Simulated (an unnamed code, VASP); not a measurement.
# BN: VASP beside the unnamed code, part 3 of 3

Aim: how closely do two programs agree when they are given the same cell, functional and k mesh? The cell is taken from a series of runs on this material, whose earlier steps may have relaxed, scaled, displaced or heated it; both programs get it as it stands.

VASP 6.6.1 and the unnamed code.

So far: Starting point; the unnamed code: zone-centre phonons, PBEsol; VASP: zone-centre phonons, PBEsol.

### 3. VASP: zone-centre phonons, PBEsol (continued)

Level of this step: PBEsol; plane waves and PAW (B, N) (VASP).

Numbers of over 12 decimals in the logs are rounded to 6 here.

From OUTCAR (step 3):

```text
ion  position               nearest neighbor table
   1  0.333  0.667  0.250-   4 1.45   4 1.45   4 1.45
   2  0.667  0.333  0.750-   3 1.45   3 1.45   3 1.45
   3  0.333  0.667  0.750-   2 1.45   2 1.45   2 1.45
   4  0.667  0.333  0.250-   1 1.45   1 1.45   1 1.45

  LATTYP: Found a hexagonal cell.
 ALAT       =     2.5043107756
 C/A-ratio  =     2.8083746031

 Subroutine GETGRP returns: Found 24 space group operations
 (whereof 12 operations were pure point group operations)

The static configuration has the point symmetry D_3d.
 The point group associated with its full space group is D_6h.

 Found     57 irreducible k-points:

   k-points           NKPTS =     57   k-points in BZ     NKDIM =     57   number of bands    NBANDS=     14

   dimension x,y,z NGX =    20 NGY =   20 NGZ =   56
   dimension x,y,z NGXF=    40 NGYF=   40 NGZF=  112

   ENCUT  =  600.0 eV  44.10 Ry    6.64 a.u.   5.00  5.00 14.05*2*pi/ulx,y,z

   NELECT =      16.0000    total number of electrons

 k-points in reciprocal lattice and weights: Automatic mesh
   0.00000000  0.00000000  0.00000000       0.002
   0.08333333  0.00000000  0.00000000       0.010
   0.16666667  0.00000000  0.00000000       0.010
   0.25000000  0.00000000  0.00000000       0.010
   0.33333333  0.00000000  0.00000000       0.010
   0.41666667  0.00000000  0.00000000       0.010
   0.50000000  0.00000000  0.00000000       0.005
   0.08333333  0.08333333  0.00000000       0.010
   0.16666667  0.08333333  0.00000000       0.021
[...]
0.33333333  0.25000000  0.50000000       0.021
   0.33333333  0.33333333  0.50000000       0.003

 average (electrostatic) potential at core
       1 -29.4888       2 -29.4888       3 -65.3808       4 -65.3808

 POSITION                                       TOTAL-FORCE (eV/Angst)
 -----------------------------------------------------------------------------------
      0.00000      1.44586      1.75826         0.000000      0.000000     -0.000000
      1.25216      0.72293      5.27478        -0.000000     -0.000000     -0.000000
      0.00000      1.44586      5.27478        -0.000000      0.000000     -0.000000
      1.25216      0.72293      1.75826         0.000000     -0.000000      0.000000
 -----------------------------------------------------------------------------------
    total drift:                               -0.000000     -0.000000      0.000000

 MACROSCOPIC STATIC DIELECTRIC TENSOR (including local field effects in DFT)
 ------------------------------------------------------
           4.617810     0.000000     0.000000
           0.000000     4.617810    -0.000000
           0.000000    -0.000000     2.497404
 ------------------------------------------------------

 PIEZOELECTRIC TENSOR (including local field effects)  for field in x, y, z        (C/m^2)
          XX          YY          ZZ          XY          YZ          ZX
  --------------------------------------------------------------------------------
  x     0.00000     0.00000     0.00000     0.00000     0.00000     0.00000
  y     0.00000     0.00000     0.00000     0.00000     0.00000     0.00000
  z     0.00000     0.00000     0.00000     0.00000     0.00000     0.00000

 BORN EFFECTIVE CHARGES (including local field effects) (in |e|, cummulative output)
 ---------------------------------------------------------------------------------
 ion    1
    1     2.70693     0.00000     0.00000
    2     0.00000     2.70693     0.00000
    3    -0.00000    -0.00000     0.64712
 ion    2
    1     2.70693     0.00000     0.00000
    2     0.00000     2.70693     0.00000
    3     0.00000    -0.00000     0.64712
 ion    3
    1    -2.70693     0.00000     0.00000
    2     0.00000    -2.70693     0.00000
    3     0.00000    -0.00000    -0.64712
 ion    4
    1    -2.70693     0.00000     0.00000
    2     0.00000    -2.70693     0.00000
    3    -0.00000    -0.00000    -0.64712

 Eigenvectors and eigenvalues of the dynamical matrix
 ----------------------------------------------------

   1 f  =   40.830904 THz   256.548134 2PiTHz 1361.972343 cm-1   168.862973 meV
             X         Y         Z           dx          dy          dz
      0.000000  1.445865  1.758261    -0.531106   -0.000001   -0.000000
      1.252155  0.722932  5.274782     0.531106    0.000001   -0.000000
      0.000000  1.445865  5.274782    -0.466826   -0.000001    0.000000
      1.252155  0.722932  1.758261     0.466826    0.000001   -0.000000

   2 f  =   40.830904 THz   256.548134 2PiTHz 1361.972343 cm-1   168.862973 meV
             X         Y         Z           dx          dy          dz
      0.000000  1.445865  1.758261    -0.000001    0.531106   -0.000000
      1.252155  0.722932  5.274782     0.000001   -0.531106   -0.000000
      0.000000  1.445865  5.274782    -0.000001    0.466826   -0.000000
      1.252155  0.722932  1.758261     0.000001   -0.466826   -0.000000

   3 f  =   40.824658 THz   256.508890 2PiTHz 1361.764002 cm-1   168.837142 meV
             X         Y         Z           dx          dy          dz
      0.000000  1.445865  1.758261    -0.531179    0.000001    0.000000
      1.252155  0.722932  5.274782    -0.531179    0.000001   -0.000000
      0.000000  1.445865  5.274782     0.466742   -0.000001    0.000000
      1.252155  0.722932  1.758261     0.466742   -0.000001    0.000000

   4 f  =   40.824658 THz   256.508890 2PiTHz 1361.764002 cm-1   168.837142 meV
             X         Y         Z           dx          dy          dz
      0.000000  1.445865  1.758261     0.000001    0.531179   -0.000000
      1.252155  0.722932  5.274782     0.000001    0.531179   -0.000000
      0.000000  1.445865  5.274782    -0.000001   -0.466742    0.000000
      1.252155  0.722932  1.758261    -0.000001   -0.466742    0.000000

   5 f  =   23.816926 THz   149.646162 2PiTHz  794.447150 cm-1    98.498849 meV
             X         Y         Z           dx          dy          dz
      0.000000  1.445865  1.758261     0.000000   -0.000000    0.528332
      1.252155  0.722932  5.274782    -0.000000    0.000000   -0.528332
      0.000000  1.445865  5.274782     0.000000   -0.000000    0.469964
      1.252155  0.722932  1.758261     0.000000    0.000000   -0.469964

   6 f  =   22.635603 THz   142.223690 2PiTHz  755.042452 cm-1    93.613291 meV
             X         Y         Z           dx          dy          dz
      0.000000  1.445865  1.758261     0.000000   -0.000000   -0.531161
      1.252155  0.722932  5.274782    -0.000000    0.000000   -0.531161
      0.000000  1.445865  5.274782     0.000000   -0.000000    0.466764
      1.252155  0.722932  1.758261     0.000000    0.000000    0.466764

   7 f  =    1.830679 THz    11.502493 2PiTHz   61.064866 cm-1     7.571075 meV
             X         Y         Z           dx          dy          dz
      0.000000  1.445865  1.758261     0.000000    0.000000   -0.469964
      1.252155  0.722932  5.274782    -0.000000   -0.000000    0.469964
      0.000000  1.445865  5.274782    -0.000000   -0.000000    0.528332
      1.252155  0.722932  1.758261     0.000000    0.000000   -0.528332

   8 f  =    0.837414 THz     5.261627 2PiTHz   27.933124 cm-1     3.463264 meV
             X         Y         Z           dx          dy          dz
      0.000000  1.445865  1.758261    -0.466816    0.003182   -0.000000
      1.252155  0.722932  5.274782     0.466816   -0.003182   -0.000000
      0.000000  1.445865  5.274782     0.531093   -0.003621   -0.000000
      1.252155  0.722932  1.758261    -0.531093    0.003621   -0.000000

   9 f  =    0.837414 THz     5.261627 2PiTHz   27.933124 cm-1     3.463264 meV
             X         Y         Z           dx          dy          dz
      0.000000  1.445865  1.758261     0.003182    0.466816    0.000000
      1.252155  0.722932  5.274782    -0.003182   -0.466816    0.000000
      0.000000  1.445865  5.274782    -0.003621   -0.531093    0.000000
      1.252155  0.722932  1.758261     0.003621    0.531093    0.000000

  10 f/i=    0.000467 THz     0.002933 2PiTHz    0.015570 cm-1     0.001930 meV
             X         Y         Z           dx          dy          dz
      0.000000  1.445865  1.758261    -0.000000   -0.000000   -0.466764
      1.252155  0.722932  5.274782    -0.000000   -0.000000   -0.466764
      0.000000  1.445865  5.274782    -0.000000   -0.000000   -0.531161
      1.252155  0.722932  1.758261    -0.000000   -0.000000   -0.531161

  11 f/i=    0.000807 THz     0.005070 2PiTHz    0.026915 cm-1     0.003337 meV
             X         Y         Z           dx          dy          dz
      0.000000  1.445865  1.758261     0.265779    0.383680   -0.000000
      1.252155  0.722932  5.274782     0.265779    0.383680   -0.000000
      0.000000  1.445865  5.274782     0.302472    0.436649   -0.000000
      1.252155  0.722932  1.758261     0.302472    0.436649   -0.000000

  12 f/i=    0.000807 THz     0.005070 2PiTHz    0.026915 cm-1     0.003337 meV
             X         Y         Z           dx          dy          dz
      0.000000  1.445865  1.758261     0.383680   -0.265779   -0.000000
      1.252155  0.722932  5.274782     0.383680   -0.265779   -0.000000
      0.000000  1.445865  5.274782     0.436649   -0.302472   -0.000000
      1.252155  0.722932  1.758261     0.436649   -0.302472   -0.000000

 MACROSCOPIC STATIC DIELECTRIC TENSOR IONIC CONTRIBUTION
 ------------------------------------------------------
           1.668766    -0.000000     0.000000
           0.000000     1.668766    -0.000000
           0.000000    -0.000000     0.310222
 ------------------------------------------------------

 ELASTIC MODULI CONTR FROM IONIC RELAXATION (kBar)
 Direction    XX          YY          ZZ          XY          YZ          ZX
 --------------------------------------------------------------------------------
 XX        -457.9370    457.9370      0.0000      0.0000      0.0000      0.0000
 YY         457.9370   -457.9370     -0.0000     -0.0000     -0.0000      0.0000
 ZZ           0.0000     -0.0000     -0.0000     -0.0000      0.0000      0.0000
 XY           0.0000     -0.0000     -0.0000   -457.9370      0.0000      0.0000
 YZ           0.0000     -0.0000      0.0000      0.0000     -0.0000      0.0000
 ZX           0.0000      0.0000      0.0000      0.0000      0.0000      0.0000
 --------------------------------------------------------------------------------

 PIEZOELECTRIC TENSOR IONIC CONTR  for field in x, y, z        (C/m^2)
          XX          YY          ZZ          XY          YZ          ZX
  --------------------------------------------------------------------------------
  x    -0.00000     0.00000     0.00000     0.00000    -0.00000     0.00000
  y     0.00000     0.00000    -0.00000    -0.00000     0.00000     0.00000
  z     0.00000    -0.00000     0.00000    -0.00000    -0.00000     0.00000
```

### 4. Differences

Known differences besides the potentials themselves: fixed occupations in the unnamed code, narrow Gaussian smearing in VASP; VASP's response is taken on the typed mesh, the unnamed code refines its own for the field response alone; the cutoff is 420 eV in the unnamed code and 600 eV in VASP; the unnamed code makes its cores anew for this functional, VASP keeps those of its PBE data sets. Total energies have different zeros and are not compared.

Both answers:

```csv
quantity,unnamed code,VASP,difference
ε∞ xx,4.61,4.62,-0.22 %
ε∞ yy,4.61,4.62,-0.22 %
ε∞ zz,2.50,2.50,-0.03 %
Born charge of B1 (mean of the diagonal) (e),2.02,2.02,0.00
Born charge of N3 (mean of the diagonal) (e),-2.02,-2.02,0.00
optical mode 1 to 2 (cm⁻¹),33.4,27.9,+5.5
optical mode 3 (cm⁻¹),62.7,61.1,+2.74 %
optical mode 4 (cm⁻¹),754.2,755.0,-0.11 %
optical mode 5 (cm⁻¹),793.5,794.4,-0.12 %
optical mode 6 to 7 (cm⁻¹),1361.8,1361.8,+0.01 %
optical mode 8 to 9 (cm⁻¹),1362.0,1362.0,+0.00 %
```

Modes are paired by rising frequency, not by their patterns, so a pair may set unlike modes beside each other; they are those without the splitting of longitudinal modes.

### 5. Summary of results

| Quantity | Value |
| --- | --- |
| r.m.s. difference of the optical zone-centre modes, each program's sorted by frequency (zone-centre phonons, PBEsol) | 2.7 cm⁻¹ |
| difference in optical mode 3 (zone-centre phonons, PBEsol) | +2.7 % |

What this shows: The r.m.s. difference of the optical zone-centre modes, each program's sorted by frequency is 2.7 cm⁻¹ (zone-centre phonons, PBEsol). Among the rows given in per cent, the largest difference of the zone-centre phonons, PBEsol pair is in optical mode 3, +2.7 %. How closely two codes agree says nothing of how well the functional describes the real material.

Run times and hardware (PBEsol, BN, 4 atoms, k-mesh 12×12×4), on shared hosts:

| program | run | cutoff | hardware | wall time |
| --- | --- | --- | --- | --- |
| VASP | DFPT phonons and dielectric response | 600 eV | 2 MPI ranks of Intel Xeon Platinum 8488C (Sapphire Rapids) | not given |
| unnamed code | DFPT phonons and Raman tensors | 420 eV | 4 threads of Arm Neoverse V1 | 2 min |

[Lines on the potential files, build, host, timing and source positions are cut from VASP's logs without a mark.]

[Logs are printed without paths, hosts, clocks, repeated set-up lines and the standing remarks that a program may print on its own settings, such as how far it seeks lower states.]

[Hosts, paths, dates, database ids (printed as entryN), source tags and the programs' standing remarks are cut or masked in the printed files.]

[VASP runs that did not converge can be left out without a line of their own.]
